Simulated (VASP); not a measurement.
# MnGe: magnetic orders, part 2 of 3

Aim: compare collinear orders of MnGe. The start is a computed cell from the Materials Project.

VASP 6.6.1, plane waves and PAW; the level of theory is named at each step.

Still holding for the runs below: The magnetic state follows from one typed start and may not be the lowest.

So far, largest spin moment in the PAW sphere (μB): step 2 (magnetic order, 8 atoms, start order ferro) 2.12.

**3. Magnetic order, 8 atoms, start order antiferro**

This step: PBE, spin-polarised, from moments of both signs; plane waves and PAW (Mn_pv, Ge_d) (VASP 6.6.1).

File INCAR:

```
SYSTEM = MnGe
PREC = Normal
ENCUT = 380
EDIFF = 1E-06
NELM = 150
ISMEAR = -1
SIGMA = 0.05
LREAL = .FALSE.
ALGO = Normal
GGA = PE
NBANDS = 68
ISPIN = 2
MAGMOM = 3.5 3.5 -3.5 -3.5 0 0 0 0
LASPH = .TRUE.
LMAXMIX = 4
LORBIT = 11
LWAVE = .FALSE.
LCHARG = .TRUE.
KPAR = 4
AMIX = 0.2
BMIX = 1E-04
AMIX_MAG = 0.8
BMIX_MAG = 1E-04
```

File POSCAR:

```
MnGe
1.0
    4.7250030600      0.0000000000      0.0000000000
    0.0000000000      4.7250030600      0.0000000000
    0.0000000000      0.0000000000      4.7250030600
Mn Ge
4 4
Direct
    0.6371118200      0.1371118200      0.3628881800
    0.1371118200      0.3628881800      0.6371118200
    0.3628881800      0.6371118200      0.1371118200
    0.8628881800      0.8628881800      0.8628881800
    0.3423633700      0.8423633700      0.6576366300
    0.8423633700      0.6576366300      0.3423633700
    0.6576366300      0.3423633700      0.8423633700
    0.1576366300      0.1576366300      0.1576366300
```

File KPOINTS:

```
Automatic mesh
0
Gamma
8 8 8
0 0 0
```

Potentials, in the order of the species: Mn_pv and Ge_d (PBE family, release 64).

The run is started by

```
mpirun -np 4 vasp_std
```

Log:

```text
[... set-up lines as in an earlier step ...]
 entering main loop
       N       E                     dE             d eps       ncg     rms          rms(c)
DAV:   1     0.125409105213E+04    0.12541E+04   -0.42273E+04 43388   0.356E+03
DAV:   2     0.174491473517E+03   -0.10796E+04   -0.10397E+04 34000   0.902E+02
DAV:   3    -0.436721374719E+02   -0.21816E+03   -0.20788E+03 34168   0.254E+02
DAV:   4    -0.591565433922E+02   -0.15484E+02   -0.15159E+02 39420   0.740E+01
DAV:   5    -0.596132635281E+02   -0.45672E+00   -0.45514E+00 37940   0.147E+01    0.307E+01
DAV:   6    -0.549240236174E+02    0.46892E+01   -0.25083E+01 37452   0.301E+01    0.105E+01
DAV:   7    -0.547834062530E+02    0.14062E+00   -0.22010E+00 36588   0.101E+01    0.741E+00
DAV:   8    -0.546293262473E+02    0.15408E+00   -0.50650E-01 41784   0.470E+00    0.359E+00
DAV:   9    -0.545843362868E+02    0.44990E-01   -0.26083E-01 38620   0.294E+00    0.885E-01
DAV:  10    -0.545832736605E+02    0.10626E-02   -0.50201E-02 36024   0.174E+00    0.391E-01
DAV:  11    -0.545822283047E+02    0.10454E-02   -0.50669E-03 43108   0.670E-01    0.195E-01
DAV:  12    -0.545825364260E+02   -0.30812E-03   -0.16466E-03 35428   0.252E-01    0.107E-01
DAV:  13    -0.545825826705E+02   -0.46244E-04   -0.25542E-04 41480   0.868E-02    0.584E-02
DAV:  14    -0.545825913543E+02   -0.86837E-05   -0.79420E-05 42716   0.631E-02    0.304E-02
DAV:  15    -0.545825943168E+02   -0.29626E-05   -0.14976E-05 35448   0.254E-02    0.184E-02
DAV:  16    -0.545825950173E+02   -0.70042E-06   -0.61843E-06 27796   0.135E-02
   1 F= -.54582595E+02 E0= -.54550397E+02  d E =-.643957E-01  mag=     0.0000
```

The job ended after 2.1 min (4 MPI ranks of Intel Xeon Platinum 8488C (Sapphire Rapids), shared host; peak memory 2.8 GiB).

OUTCAR, selected parts (step 3):

```text
 Found    125 irreducible k-points:

   k-points           NKPTS =    125   k-points in BZ     NKDIM =    125   number of bands    NBANDS=     68

   NELECT =     108.0000    total number of electrons

 E-fermi :   9.4921

 spin component 1
 k-point     1 :       0.0000    0.0000    0.0000
  band No.  band energies     occupation
    ...
     50       8.1520      1.00000
     51       8.3633      1.00000
     52       9.0590      0.99983
     53       9.2764      0.98681
     54       9.3595      0.93415
     55       9.5584      0.20986
     56      10.1909      0.00000
     57      10.3578      0.00000
     58      10.5184      0.00000
     59      10.8545      0.00000
    ...

 k-point     2 :       0.1250    0.0000    0.0000
  band No.  band energies     occupation
    ...
     49       7.9613      1.00000
     50       8.0626      1.00000
     51       8.4199      1.00000
     52       8.9719      0.99997
     53       9.2564      0.99111
     54       9.5094      0.41467
     55       9.5095      0.41390
     56      10.1727      0.00000
     57      10.2869      0.00000
     58      10.4627      0.00000
    ...

 k-point     3 :       0.0000    0.1250    0.0000
  band No.  band energies     occupation
    ...
     50       8.1436      1.00000
     51       8.3400      1.00000
     52       8.9038      0.99999
     53       9.3135      0.97268
     54       9.4387      0.74448
     55       9.6079      0.08991
     56      10.1487      0.00000
     57      10.2921      0.00000
     58      10.5105      0.00000
     59      10.8885      0.00000
    ...

 k-point     4 :       0.0000    0.0000    0.1250
  band No.  band energies     occupation
    ...
     50       8.1876      1.00000
     51       8.2469      1.00000
     52       9.0007      0.99995
     53       9.2706      0.98824
     54       9.3665      0.92502
     55       9.6198      0.07224
     56      10.1681      0.00000
     57      10.3765      0.00000
     58      10.4583      0.00000
     59      10.8805      0.00000
    ...

  Total       -0.4485244      1.2066577      0.6103493      0.0000000      0.0000000      0.0000000
  in kB       -6.8122474     18.3268741      9.2700640      0.0000000      0.0000000      0.0000000
  external PRESSURE =       6.9282302 kB  Pullay stress =       0.0000000 kB

 POSITION                                       TOTAL-FORCE (eV/Angst)
 -----------------------------------------------------------------------------------
      3.01036      0.64785      1.71465        -0.130523      0.119076      0.265193
      0.64785      1.71465      3.01036        -0.130523     -0.119076     -0.265193
      1.71465      3.01036      0.64785         0.130523      0.119076     -0.265193
      4.07715      4.07715      4.07715         0.130523     -0.119076      0.265193
      1.61767      3.98017      3.10734         0.021707      0.049705      0.029903
      3.98017      3.10734      1.61767         0.021707     -0.049705     -0.029903
      3.10734      1.61767      3.98017        -0.021707      0.049705     -0.029903
      0.74483      0.74483      0.74483        -0.021707     -0.049705      0.029903
 -----------------------------------------------------------------------------------
    total drift:                                0.000016      0.000009      0.000000

  FREE ENERGIE OF THE ION-ELECTRON SYSTEM (eV)
  ---------------------------------------------------
  free  energy   TOTEN  =       -54.5825950173 eV

  energy  without entropy=      -54.5181992804  energy(sigma->0) =      -54.55039715

 total charge
# of ion       s       p       d       tot
------------------------------------------
    1        0.291   6.300   5.216  11.807
    2        0.291   6.300   5.216  11.807
    3        0.291   6.300   5.216  11.807
    4        0.291   6.300   5.216  11.807
    5        1.127   1.260  10.103  12.491
    6        1.127   1.260  10.103  12.491
    7        1.127   1.260  10.103  12.491
    8        1.127   1.260  10.103  12.491
--------------------------------------------------
tot          5.674  30.240  61.278  97.191

 magnetization (x)
# of ion       s       p       d       tot
------------------------------------------
    1        0.015   0.018   1.744   1.777
    2        0.015   0.018   1.744   1.777
    3       -0.015  -0.018  -1.744  -1.777
    4       -0.015  -0.018  -1.744  -1.777
    5       -0.004   0.010  -0.002   0.004
    6       -0.004   0.010  -0.002   0.004
    7        0.004  -0.010   0.002  -0.004
    8        0.004  -0.010   0.002  -0.004
--------------------------------------------------
tot          0.000   0.000   0.000   0.000

[... 7 parts as in an earlier step ...]

[... 5 further parts left out ...]
```

This step gave:

| Item | Value |
| --- | --- |
| free energy (TOTEN) | -54.5826 eV |
| energy at zero smearing | -54.5504 eV |
| Fermi energy | 9.492 eV |

Spin moment in the PAW sphere by atom:

| atom | spin moment in the PAW sphere (μB) |
| --- | --- |
| Mn1 | 1.78 |
| Mn2 | 1.78 |
| Mn3 | -1.78 |
| Mn4 | -1.78 |
| Ge5 | 0.00 |
| Ge6 | 0.00 |
| Ge7 | 0.00 |
| Ge8 | 0.00 |

Force by atom:

| atom | x (eV/Å) | y (eV/Å) | z (eV/Å) | size |
| --- | --- | --- | --- | --- |
| Mn1 | -0.131 | 0.119 | 0.265 | 0.319 |
| Mn2 | -0.131 | -0.119 | -0.265 | 0.319 |
| Mn3 | 0.131 | 0.119 | -0.265 | 0.319 |
| Mn4 | 0.131 | -0.119 | 0.265 | 0.319 |
| Ge5 | 0.022 | 0.050 | 0.030 | 0.062 |
| Ge6 | 0.022 | -0.050 | -0.030 | 0.062 |
| Ge7 | -0.022 | 0.050 | -0.030 | 0.062 |
| Ge8 | -0.022 | -0.050 | 0.030 | 0.062 |

Spin density in the ac plane at fractional y = 0.137, with atoms of Mn and Ge within 0.2 Å of it.

Ten even steps from '_' (0.0 e/Å³) to '@' (2.4 e/Å³), each cell a mean:
```
____________________________
____________________________
____________________________
____________________________
____________________________
____________________________
________________....________
______________..==**::______
______________::%%@@==..____
______________..++##--______
________________..::..______
____________________________
____________________________
____________________________
```
Columns run along a (4.7 Å), rows up along c (4.7 Å). Atoms in or near the plane, at fractional coordinates: Mn at (0.64, 0.36), Ge at (0.16, 0.16).

Valence density in the ac plane at fractional y = 0.137, with atoms of Mn and Ge within 0.2 Å of it. It is the smooth field of the valence electrons, not physical close to the nuclei.

Ten steps, logarithmic in the rise over the least value, from '0' (0 e/Å³) to '9' (16 e/Å³), each cell a mean:
```
11210000111111
11100000122111
00000001122110
01110001111110
01111111111000
01111111121000
00111112453100
01111125887310
12221127998411
25552126897411
58985213564211
69995211221112
58984100011011
25652000011111
```
Columns run along a (4.7 Å), rows up along c (4.7 Å). Atoms in or near the plane, at fractional coordinates: Mn at (0.64, 0.36), Ge at (0.16, 0.16).

The largest moment at the end is 1.78 μB, and the moments of the cell sum to 0.00 μB.

**4. Magnetic order, 16 atoms, start order antiferro q=(0,0,1/2)**

System of this step: MnGe. It takes space group P2_13 (No. 198, cubic). The conventional cell has a = 4.725 Å, b = 4.725 Å, c = 4.725 Å, α = 90.00°, β = 90.00°, γ = 90.00°. Nearest to Mn lie 7 Ge at 2.41 to 2.65 Å. Ge has 7 Mn at 2.41 to 2.65 Å nearest. Farther neighbours are not listed.

INCAR, as its differences from that of step 3:

```diff
@@ -10,5 +10,5 @@
 GGA = PE
-NBANDS = 68
+NBANDS = 136
 ISPIN = 2
-MAGMOM = 3.5 3.5 -3.5 -3.5 0 0 0 0
+MAGMOM = 3.5 -3.5 3.5 -3.5 3.5 -3.5 3.5 -3.5 0 0 0 0 0 0 0 0
 LASPH = .TRUE.
@@ -17,3 +17,3 @@
 LWAVE = .FALSE.
-LCHARG = .TRUE.
+LCHARG = .FALSE.
 KPAR = 4
```

File POSCAR:

```
MnGe
1.0
    4.7250030600      0.0000000000      0.0000000000
    0.0000000000      4.7250030600      0.0000000000
    0.0000000000      0.0000000000      9.4500061200
Mn Ge
8 8
Direct
    0.6371118200      0.1371118200      0.1814440900
    0.6371118200      0.1371118200      0.6814440900
    0.1371118200      0.3628881800      0.3185559100
    0.1371118200      0.3628881800      0.8185559100
    0.3628881800      0.6371118200      0.0685559100
    0.3628881800      0.6371118200      0.5685559100
    0.8628881800      0.8628881800      0.4314440900
    0.8628881800      0.8628881800      0.9314440900
    0.3423633700      0.8423633700      0.3288183150
    0.3423633700      0.8423633700      0.8288183150
    0.8423633700      0.6576366300      0.1711816850
    0.8423633700      0.6576366300      0.6711816850
    0.6576366300      0.3423633700      0.4211816850
    0.6576366300      0.3423633700      0.9211816850
    0.1576366300      0.1576366300      0.0788183150
    0.1576366300      0.1576366300      0.5788183150
```

File KPOINTS:

```
Automatic mesh
0
Gamma
8 8 4
0 0 0
```

The run is started by

```
mpirun -np 4 vasp_std
```

Log:

```text
[banner, memory and clock lines left out]
running    4 mpi-ranks, on    1 nodes
[...]
LDA part: xc-table for (Slater+PW92), standard interpolation
 POSCAR, INCAR and KPOINTS ok, starting setup
[...]
entering main loop
       N       E                     dE             d eps       ncg     rms          rms(c)
DAV:   1     0.308232782816E+04    0.30823E+04   -0.73518E+04 58152   0.357E+03
DAV:   2     0.547547907467E+03   -0.25348E+04   -0.24472E+04 48960   0.102E+03
DAV:   3    -0.588430519647E+02   -0.60639E+03   -0.56772E+03 48976   0.295E+02
DAV:   4    -0.116944301429E+03   -0.58101E+02   -0.56089E+02 54912   0.966E+01
[...]
DAV:  16    -0.109489614675E+03   -0.63568E-05   -0.13541E-04 61192   0.891E-02    0.241E-02
DAV:  17    -0.109489613756E+03    0.91842E-06   -0.19362E-05 48880   0.438E-02    0.136E-02
DAV:  18    -0.109489612845E+03    0.91132E-06   -0.40752E-06 37448   0.246E-02
   1 F= -.10948961E+03 E0= -.10942822E+03  d E =-.122791E+00  mag=    -0.0000
```

Elapsed: 11 min, on 4 MPI ranks; peak memory 6.9 GiB; 46 min of CPU time.

Parts of OUTCAR (step 4):

```text
  Total        1.7408761      1.2885291      1.0720235      0.0000000     -0.5295000      0.0000000
  in kB       13.2203264      9.7851739      8.1410162      0.0000000     -4.0210571      0.0000000
  external PRESSURE =      10.3821722 kB  Pullay stress =       0.0000000 kB

 POSITION                                       TOTAL-FORCE (eV/Angst)
 -----------------------------------------------------------------------------------
      3.01036      0.64785      1.71465        -0.110214     -0.117476      0.163470
      3.01036      0.64785      6.43965        -0.110214     -0.117476      0.163470
      0.64785      1.71465      3.01036        -0.110214      0.117476     -0.163470
      0.64785      1.71465      7.73536        -0.110214      0.117476     -0.163470
      1.71465      3.01036      0.64785         0.192200     -0.026557      0.143992
      1.71465      3.01036      5.37286         0.192200     -0.026557      0.143992
      4.07715      4.07715      4.07715         0.192200      0.026557     -0.143992
      4.07715      4.07715      8.80215         0.192200      0.026557     -0.143992
      1.61767      3.98017      3.10734        -0.029830      0.081926     -0.026862
      1.61767      3.98017      7.83234        -0.029830      0.081926     -0.026862
      3.98017      3.10734      1.61767        -0.029830     -0.081926      0.026862
      3.98017      3.10734      6.34267        -0.029830     -0.081926      0.026862
      3.10734      1.61767      3.98017        -0.052156      0.088057      0.066064
      3.10734      1.61767      8.70517        -0.052156      0.088057      0.066064
      0.74483      0.74483      0.74483        -0.052156     -0.088057     -0.066064
      0.74483      0.74483      5.46984        -0.052156     -0.088057     -0.066064
 -----------------------------------------------------------------------------------
    total drift:                               -0.000070      0.000021      0.000001

  FREE ENERGIE OF THE ION-ELECTRON SYSTEM (eV)
  ---------------------------------------------------
  free  energy   TOTEN  =      -109.4896128450 eV

  energy  without entropy=     -109.3668222597  energy(sigma->0) =     -109.42821755

 magnetization (x)
# of ion       s       p       d       tot
------------------------------------------
    1        0.010   0.012   1.997   2.019
    2       -0.010  -0.012  -1.997  -2.019
    3        0.010   0.012   1.997   2.019
    4       -0.010  -0.012  -1.997  -2.019
    5        0.010   0.013   1.670   1.694
    6       -0.010  -0.013  -1.670  -1.694
    7        0.010   0.013   1.670   1.694
    8       -0.010  -0.013  -1.670  -1.694
    9       -0.014  -0.074   0.004  -0.084
   10        0.014   0.074  -0.004   0.084
   11       -0.014  -0.074   0.004  -0.084
   12        0.014   0.074  -0.004   0.084
   13       -0.005  -0.042   0.005  -0.043
[...]
--------------------------------------------------
tot          0.000   0.000   0.000   0.000

[... 3 further parts left out ...]
[key lines of the parts left out:]
E-fermi :   9.4756
```

Spin moment in the PAW sphere by atom:

| atom | spin moment in the PAW sphere (μB) |
| --- | --- |
| Mn1 | 2.02 |
| Mn2 | -2.02 |
| Mn3 | 2.02 |
| Mn4 | -2.02 |
| Mn5 | 1.69 |
| Mn6 | -1.69 |
| Mn7 | 1.69 |
| Mn8 | -1.69 |
| Ge9 | -0.08 |
| Ge10 | 0.08 |
| Ge11 | -0.08 |
| Ge12 | 0.08 |
| Ge13 | -0.04 |
| Ge14 | 0.04 |
| Ge15 | -0.04 |
| Ge16 | 0.04 |

The largest moment at the end is 2.02 μB, and the moments of the cell sum to 0.00 μB.

(Continued in part 3 of 3.)

[Lines on the potential files, build, host, timing and source positions are cut from VASP's logs without a mark.]

[Logs are printed without paths, hosts, clocks, repeated set-up lines and the standing remarks that a program may print on its own settings, such as how far it seeks lower states.]

[Hosts, paths, dates, database ids (printed as entryN), source tags and the programs' standing remarks are cut or masked in the printed files.]

[Runs that stopped without an error message from VASP are left out.]

[In band tables of VASP the shares of atoms and orbitals are scaled to a sum of 1 inside the atoms' spheres.]
